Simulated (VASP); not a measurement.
# Ta12N19 (a cell with a defect) in VASP: notebook

The runs below take Ta12N19 (a cell with a defect) through single point, with PBEsol.

Everything below comes from runs of VASP 6.6.1. Logs are shortened: lines on timing, memory, paths and dates and some standing lists are left out, and cuts for length are marked.

## 1. The cell of the first run

The cell holds a defect, 31 atoms: a = 5.462 Å, b = 10.924 Å, c = 10.235 Å, α = 90.00°, β = 90.00°, γ = 138.42°.

## 2. Single point, PBEsol, collinear spin

File INCAR:

```
PREC = Accurate ; ENCUT = 520
EDIFF = 1E-6 ; ISMEAR = -1
SIGMA = 0.01 ; LREAL = Auto
LASPH = T ; NELM = 200
ALGO = Normal ; ISIF = 2
LWAVE = F ; LCHARG = F
ISPIN = 2 ; MAGMOM = 0.06 0.02 0.03 0.03 0.1 0.02 0.06 0.01 0.02 0.03 0.07 0.02 0 -0.01 0 0 -0.01 0 0 0 -0.01 -0.01 0 0 0 -0.01 0 0 0 -0.01 -0.01
LORBIT = 11 ; NUPDOWN = 1.0
LMAXMIX = 4 ; GGA = PS
NBANDS = 138 ; GGA_COMPAT = F
```

File KPOINTS:

```
regular mesh
0
Gamma
  1 1 1
```

File POSCAR:

```
Ta12N19
1.0
    1.9387053243     -5.1062032507      0.0000000000
    3.8774106485     10.2124065013      0.0000000000
    0.0000000000      0.0000000000     10.2351147877
Ta N
12 19
Direct
    0.1936239834      0.3948705567      0.2510721393
    0.8632899833      0.0668552751      0.4434141583
    0.1386830751      0.4334003023      0.5633574583
    0.1354016862      0.4307768639      0.9423392348
    0.8043652314      0.1021646493      0.7500823902
    0.8690148624      0.0670277990      0.0616540494
    0.1891377781      0.8961363524      0.2506112165
    0.8734165182      0.5658308436      0.4368756708
    0.1549518791      0.9421089781      0.5591725349
    0.1286381812      0.9307670471      0.9377888465
    0.8141649429      0.5990646569      0.7543191935
    0.8744086770      0.5697367401      0.0633411030
    0.0551624401      0.4771053789      0.3824361864
    0.6926189814      0.1628833419      0.5727270159
    0.3151160183      0.3486469155      0.4324323285
    0.6889086277      0.1528003449      0.9254442148
    0.2539784347      0.3872971548      0.7479534674
    0.3088197038      0.3445356445      0.0744927731
    0.0483664675      0.4736872636      0.1220169325
    0.9498557957      0.0229551795      0.8798801900
    0.7610904290      0.1156927993      0.2525874772
    0.9305797103      0.0135558428      0.6207895198
    0.0254124609      0.9676128450      0.3800965049
    0.2928419612      0.8443248789      0.4323963012
    0.6953048030      0.6513856810      0.9307899078
    0.2170686491      0.8782329726      0.7436565065
    0.3083992102      0.8473302743      0.0732592837
    0.0378059074      0.9709186248      0.1198738682
    0.9629374391      0.5255402349      0.8821677950
    0.7701605756      0.6140709218      0.2499453853
    0.9690805353      0.5312339040      0.6203424739
```

Potentials or basis: VASP PAW PBE potentials, release 64 (Ta_pv, N).

On the command line:

```bash
> cat potpaw_PBE.64/Ta_pv/POTCAR potpaw_PBE.64/N/POTCAR > POTCAR
> mpirun -np 1 vasp_gam > vasp.out
```

OUTCAR:

```text
PREC = Accurate
   ENCUT = 520
   EDIFF = 1E-6
   ISMEAR = -1
   LREAL = Auto
   LASPH = T
   NELM = 200
   ISIF = 2
   ISPIN = 2
   LORBIT = 11
   NUPDOWN = 1.0
   GGA = PS

 ion  position               nearest neighbor table
   1  0.194  0.395  0.251-  21 2.03  19 2.03  13 2.05  30 2.09  18 2.12  15 2.15   6 3.20   2 3.21
                             4 3.23   8 3.24  12 3.25   3 3.27
   2  0.863  0.067  0.443-  23 1.95  22 2.02  15 2.05  24 2.07  21 2.20  14 2.28   9 3.01   5 3.21
                             1 3.21   9 3.22   7 3.26   3 3.29
   3  0.139  0.433  0.563-  31 1.95  14 1.98  13 2.05  17 2.17  15 2.22   8 3.00   5 3.19   1 3.27
                            11 3.27   2 3.29   8 3.34
   4  0.135  0.431  0.942-  29 1.95  16 2.03  25 2.04  19 2.04  18 2.22  17 2.25  12 3.02   5 3.21
                             1 3.23  11 3.26   6 3.28  12 3.31
   5  0.804  0.102  0.750-  22 2.04  20 2.04  17 2.07  16 2.11  26 2.13  14 2.17   9 3.19   3 3.19
                             2 3.21   4 3.21  10 3.24   6 3.26
   6  0.869  0.067  0.062-  28 1.94  18 2.02  27 2.04  20 2.05  21 2.22  16 2.27  10 3.00   1 3.20
                             7 3.26   5 3.26   4 3.28  10 3.34
   7  0.189  0.896  0.251-  28 2.04  30 2.05  23 2.05  21 2.07  27 2.13  24 2.14  12 3.19   8 3.21
                             9 3.23   6 3.26   2 3.26  10 3.27
   8  0.873  0.566  0.437-  13 1.92  24 2.02  15 2.03  31 2.06  30 2.17   3 3.00   7 3.21   1 3.24
                            11 3.31   3 3.34   9 3.37
   9  0.155  0.942  0.559-  14 1.97  22 1.98  23 2.06  26 2.13  24 2.14   2 3.01   5 3.19   2 3.22
[... 12 lines left out ...]
  18  0.309  0.345  0.074-   6 2.02  12 2.06   1 2.12   4 2.22
  19  0.048  0.474  0.122-  12 1.96   1 2.03   4 2.04
  20  0.950  0.023  0.880-  10 1.95   5 2.04   6 2.05
  21  0.761  0.116  0.253-   1 2.03   7 2.07   2 2.20   6 2.22
  22  0.931  0.014  0.621-   9 1.98   2 2.02   5 2.04
  23  0.025  0.968  0.380-   2 1.95   7 2.05   9 2.06
  24  0.293  0.844  0.432-   8 2.02   2 2.07   7 2.14   9 2.14
  25  0.695  0.651  0.931-  10 2.03   4 2.04  11 2.14  12 2.21
  26  0.217  0.878  0.744-  11 2.03   9 2.13   5 2.13  10 2.22
  27  0.308  0.847  0.073-  12 2.02   6 2.04   7 2.13  10 2.25
  28  0.038  0.971  0.120-   6 1.94   7 2.04  10 2.06
  29  0.963  0.526  0.882-   4 1.95  11 2.00  12 2.06
  30  0.770  0.614  0.250-   7 2.05   1 2.09  12 2.15   8 2.17
  31  0.969  0.531  0.620-   3 1.95  11 2.02   8 2.06

  LATTYP: Found a simple monoclinic cell.
 ALAT       =     5.4618577400
 B/A-ratio  =     1.8739255533
 C/A-ratio  =     1.4170164757
 COS(beta)  =    -0.3500539071

  Lattice vectors:

 A1 = (   1.9387053243,  -5.1062032507,   0.0000000000)
[... 219 lines left out ...]
  ext. energy  EPLUGINS =         0.00000000
  ---------------------------------------------------
  free energy    TOTEN  =      -346.60282685 eV

  energy without entropy =     -346.60239796  energy(sigma->0) =     -346.60261241

 E-fermi :   4.8811     XC(G=0): -11.3693

 val. band max:        5.0427105603   @ k =   0.0000   0.0000   0.0000
 cond. band min:       5.1576841796   @ k =   0.0000   0.0000   0.0000
 fundamental gap:      0.1149736193
 Fermi energy:         5.1001973699

 spin component 1

 k-point     1 :       0.0000    0.0000    0.0000
  band No.  band energies     occupation
      1     -31.1592      1.00000
      2     -31.1311      1.00000
      3     -31.0944      1.00000
      4     -31.0606      1.00000
      5     -31.0587      1.00000
      6     -31.0277      1.00000
[... 117 lines left out ...]
    124       6.5936      0.00000
    125       6.6708      0.00000
 Fermi energy:         4.8810865695

 spin component 2

 k-point     1 :       0.0000    0.0000    0.0000
  band No.  band energies     occupation
      1     -31.1362      1.00000
      2     -31.1007      1.00000
      3     -31.0584      1.00000
      4     -31.0052      1.00000
      5     -30.9998      1.00000
      6     -30.9828      1.00000
[... 117 lines left out ...]
    124       6.6479      0.00000
    125       6.7254      0.00000
 [bands above 125 left out]

------------------------ aborting loop because EDIFF is reached ----------------------------------------

  FORCE on cell =-STRESS in cart. coord.  units (eV):
  Direction    XX          YY          ZZ          XY          YZ          ZX
  --------------------------------------------------------------------------------------
  -------------------------------------------------------------------------------------
  Total        2.6289882     -4.2321182      1.4689198     -0.1898854      1.0025894      0.5547455
  in kB       10.3928968    -16.7303785      5.8069229     -0.7506536      3.9634289      2.1930157
  external PRESSURE =      -0.1768529 kB  Pullay stress =       0.0000000 kB

 VOLUME and BASIS-vectors are now :
 -----------------------------------------------------------------------------
  energy-cutoff  :      520.00
  volume of cell :      405.29
      direct lattice vectors                 reciprocal lattice vectors
     1.938705324 -5.106203251  0.000000000     0.257904073 -0.097920113  0.000000000
     3.877410649 10.212406501  0.000000000     0.128952037  0.048960057  0.000000000
     0.000000000  0.000000000 10.235114788     0.000000000  0.000000000  0.097702861

 POSITION                                       TOTAL-FORCE (eV/Angst)
 -----------------------------------------------------------------------------------
      1.90646      3.04390      2.56975         0.335675     -0.968348     -0.601509
      1.93289     -3.72538      4.53839        -0.853446      0.036056     -0.267376
      1.94934      3.71792      5.76603         1.305420     -1.174277      0.280993
      1.93280      3.70788      9.64495         0.666731     -1.065308      0.479904
      1.95556     -3.06391      7.67718        -0.144157      0.796275      0.615778
      1.94466     -3.75285      0.63104        -0.959158      0.834624     -0.358258
[... 23 lines left out ...]
      3.87412      2.33855      2.55822        -0.128385      0.915487      0.441631
      3.93857      0.47685      6.34928        -0.064330      0.380383     -0.584652
 -----------------------------------------------------------------------------------
    total drift:                                0.002353      0.006390      0.000809

  FREE ENERGIE OF THE ION-ELECTRON SYSTEM (eV)
  ---------------------------------------------------
  free  energy   TOTEN  =      -346.6028268549 eV

  energy  without entropy=     -346.6023979619  energy(sigma->0) =     -346.60261241

 total charge

# of ion       s       p       d       tot
------------------------------------------
    1        0.359   6.305   2.215   8.879
    2        0.353   6.306   2.274   8.933
    3        0.373   6.295   2.215   8.883
    4        0.356   6.313   2.268   8.937
    5        0.344   6.291   2.228   8.864
    6        0.357   6.313   2.267   8.938
[... 23 lines left out ...]
   30        1.245   2.536   0.000   3.781
   31        1.269   2.501   0.000   3.770
--------------------------------------------------
tot         28.111 123.711  27.004 178.825

 magnetization (x)

# of ion       s       p       d       tot
------------------------------------------
    1        0.001   0.001   0.111   0.114
    2        0.000   0.000   0.041   0.042
    3        0.001   0.000   0.055   0.056
    4        0.001   0.000   0.052   0.053
    5        0.002   0.002   0.167   0.171
    6        0.000  -0.000   0.031   0.031
[... 23 lines left out ...]
   30       -0.001  -0.007   0.000  -0.007
   31       -0.000  -0.006   0.000  -0.007
--------------------------------------------------
tot         -0.001  -0.066   0.827   0.761
```

It took 4.8 min on 1 thread of Intel Xeon 6975P-C (Granite Rapids), shared host; peak memory 0.82 GiB.

What came out:

* Free energy: -346.6028 eV
* Pressure: 0.0 GPa
* Largest force: 1.778 eV/Å
* Net moment: 1.00 μB per cell
* Site moments: Ta +0.11, +0.04, +0.06, +0.05, +0.17, +0.03, +0.02, +0.12 (each value once); N -0.00, -0.01, +0.00 (each value once) μB
* Valence electrons inside the program's atomic spheres: Ta 8.88, 8.93, 8.94, 8.86, 8.87, 8.97, 8.90 (each value once); N 3.79, 3.81, 3.78, 3.76, 3.80, 3.77 (each value once)

Forces in eV/Å, atoms in the order of the input:
```
Ta   0.336 -0.968 -0.602
Ta  -0.853  0.036 -0.267
Ta   1.305 -1.174  0.281
Ta   0.667 -1.065  0.480
Ta  -0.144  0.796  0.616
Ta  -0.959  0.835 -0.358
Ta   0.407 -0.870 -0.377
Ta  -0.755  1.039  0.007
Ta  -0.476 -0.449  0.315
Ta   0.753 -0.908  0.635
Ta   0.210  1.321 -0.010
Ta  -0.862  0.529 -0.430
N    0.684 -0.141  0.322
N   -0.217  0.559  0.093
N   -0.154 -0.462  0.368
N    0.205  0.742 -0.225
N   -0.457 -0.579 -0.592
N   -0.005 -0.681  0.320
N    0.323  0.235 -0.599
N   -0.366  0.087  0.428
N   -0.099  0.915  0.186
N   -0.138 -0.124 -0.975
N    0.327  0.270  0.654
N    0.221 -0.546  0.304
N    0.103  0.716 -0.441
N    0.193 -0.902 -0.248
N   -0.099 -0.732  0.339
N    0.460  0.171 -0.564
N   -0.415  0.056  0.483
N   -0.128  0.915  0.442
N   -0.064  0.380 -0.585
```

Stress tensor (GPa, compression positive):
```
 1.04 -0.08  0.22
-0.08 -1.67  0.40
 0.22  0.40  0.58
```

Caveat: the k points lie up to 1.23 Å⁻¹ apart; the PAW data sets were made with another functional, which shifts forces and pressure a little; spin-orbit coupling is left out, which moves the levels of the heavy elements; the total moment is fixed, so each spin has its own Fermi level.

## 3. Single point, PBEsol, collinear spin

File INCAR:

```
PREC     = Accurate       # precision mode
ENCUT    = 520            # plane-wave cutoff, eV
EDIFF    = 1E-6           # SCF threshold, eV
ISMEAR   = -1             # smearing method
SIGMA    = 0.01           # smearing width, eV
LREAL    = Auto         
LASPH    = True           # aspherical terms in the spheres
NELM     = 200            # most SCF steps
ALGO     = Normal         # electronic algorithm
ISIF     = 2              # what is computed and relaxed
LWAVE    = False          # write WAVECAR
LCHARG   = False          # write CHGCAR
ISPIN    = 2              # spin polarisation
MAGMOM   = 0 0.01 0.03 0.01 0.01 0 0 0.01 0.03 0 0.02 0 0.03 0.07 0.02 0.01 0.02 0 0 0 0 0.01 0 0.01 0 0.01 0 0 0.02 0 0.01 # initial moments
LORBIT   = 11             # projections on sites
NUPDOWN  = 1.0            # fixed moment
LMAXMIX  = 4              # l up to which the mixer works
GGA      = PS             # functional
NBANDS   = 138            # bands
NELECT   = 225.0        
GGA_COMPAT= False
```

KPOINTS is that of step 2.

File POSCAR:

```
Ta12N19
1.0
    1.9387053243     -5.1062032507      0.0000000000
    3.8774106485     10.2124065013      0.0000000000
    0.0000000000      0.0000000000     10.2351147877
Ta N
12 19
Direct
    0.1945327181      0.3970342172      0.2483386963
    0.8650659215      0.0683917542      0.4388435705
    0.1232467346      0.4280278830      0.5637827189
    0.1421846813      0.4323614530      0.9433898382
    0.8049854127      0.0993154920      0.7526675140
    0.8681750051      0.0668022978      0.0610607375
    0.1897212804      0.8991558797      0.2499383845
    0.8790462774      0.5666297952      0.4305224379
    0.1625197175      0.9502402161      0.5602199295
    0.1316219824      0.9318475045      0.9395564556
    0.8254683743      0.5969960723      0.7593087995
    0.8758210347      0.5708463909      0.0645761816
    0.0586224144      0.4788306292      0.3801059773
    0.6876019638      0.1665040434      0.5743649558
    0.3157324926      0.3544737734      0.4364990783
    0.6914955236      0.1541631573      0.9232638852
    0.2617150328      0.3911955522      0.7410353803
    0.3101033269      0.3458945716      0.0736725165
    0.0455764957      0.4724390834      0.1201833770
    0.9501022012      0.0226703152      0.8800878982
    0.7626656683      0.1167683018      0.2538896656
    0.9242571757      0.0140357019      0.6179318657
    0.0312599245      0.9730829889      0.3795370377
    0.2858055558      0.8455604846      0.4375246833
    0.6985922300      0.6529253491      0.9296904760
    0.2215133169      0.8771997385      0.7404895252
    0.3095306537      0.8487252213      0.0748596982
    0.0409700143      0.9731828422      0.1193792139
    0.9745875093      0.5299649937      0.8829726080
    0.7699248950      0.6169981502      0.2499631370
    0.9734371422      0.5393591793      0.6143818235
```

Potentials or basis: VASP PAW PBE potentials, release 64 (Ta_pv, N).

On the command line:

```bash
> cat potpaw_PBE.64/Ta_pv/POTCAR potpaw_PBE.64/N/POTCAR > POTCAR
> mpirun -np 1 vasp_gam > vasp.out
```

Wall time 4.5 min (1 thread of Intel Xeon 6975P-C (Granite Rapids), shared host); peak memory 0.81 GiB.

It converged, with:

```yaml
Free_energy: -356.3829 eV
Largest_force: 1.606 eV/Å
Net_moment: 1.00 μB per cell
Site_moments: Ta +0.00, +0.03, +0.08, +0.01, +0.02, -0.00, +0.07, +0.04 (each value once); N +0.02, +0.06, +0.01, -0.00, +0.00 (each value once) μB
Valence_electrons_inside_the_program's_atomic_spheres: Ta 8.81, 8.88, 8.77, 8.79, 8.97, 8.91, 8.86, 8.87 (each value once); N 3.79, 3.81, 3.76, 3.78, 3.73, 3.77 (each value once)
```

Forces in eV/Å, atoms in the order of the input:
```
Ta  -0.082 -0.971 -0.025
Ta  -1.041  0.240  0.345
Ta   1.285 -0.938  0.223
Ta   0.572 -0.910  0.617
Ta   0.098  0.541  0.123
Ta  -0.882  0.545 -0.366
Ta   0.345 -0.904  0.135
Ta  -0.496  1.013  0.352
Ta  -0.378 -0.289  0.417
Ta   0.687 -0.714  0.712
Ta   0.234  1.091 -0.169
Ta  -0.803  0.329 -0.429
N    0.504 -0.318  0.157
N   -0.272  0.810 -0.062
N    0.022 -0.596 -0.241
N    0.309  0.801 -0.397
N   -0.425 -0.622 -0.166
N   -0.018 -0.767  0.404
N    0.362  0.478 -0.652
N   -0.348 -0.053  0.469
N    0.075  1.042  0.014
N   -0.176  0.158 -0.618
N    0.435  0.034  0.472
N    0.177 -0.704 -0.568
N    0.138  0.781 -0.518
N    0.073 -0.782 -0.260
N   -0.050 -0.797  0.349
N    0.406  0.279 -0.687
N   -0.409  0.004  0.501
N   -0.009  0.888  0.175
N   -0.335  0.331 -0.306
```

Caveat: the k points lie up to 1.23 Å⁻¹ apart; the cell carries a net charge on a neutralising background, which shifts energy and pressure; the cell is charged against a uniform background, so pressure and absolute levels hang on convention; the PAW data sets were made with another functional, which shifts forces and pressure a little; spin-orbit coupling is left out, which moves the levels of the heavy elements; the total moment is fixed, so each spin has its own Fermi level.

(Part 1 of 2 ends here.)
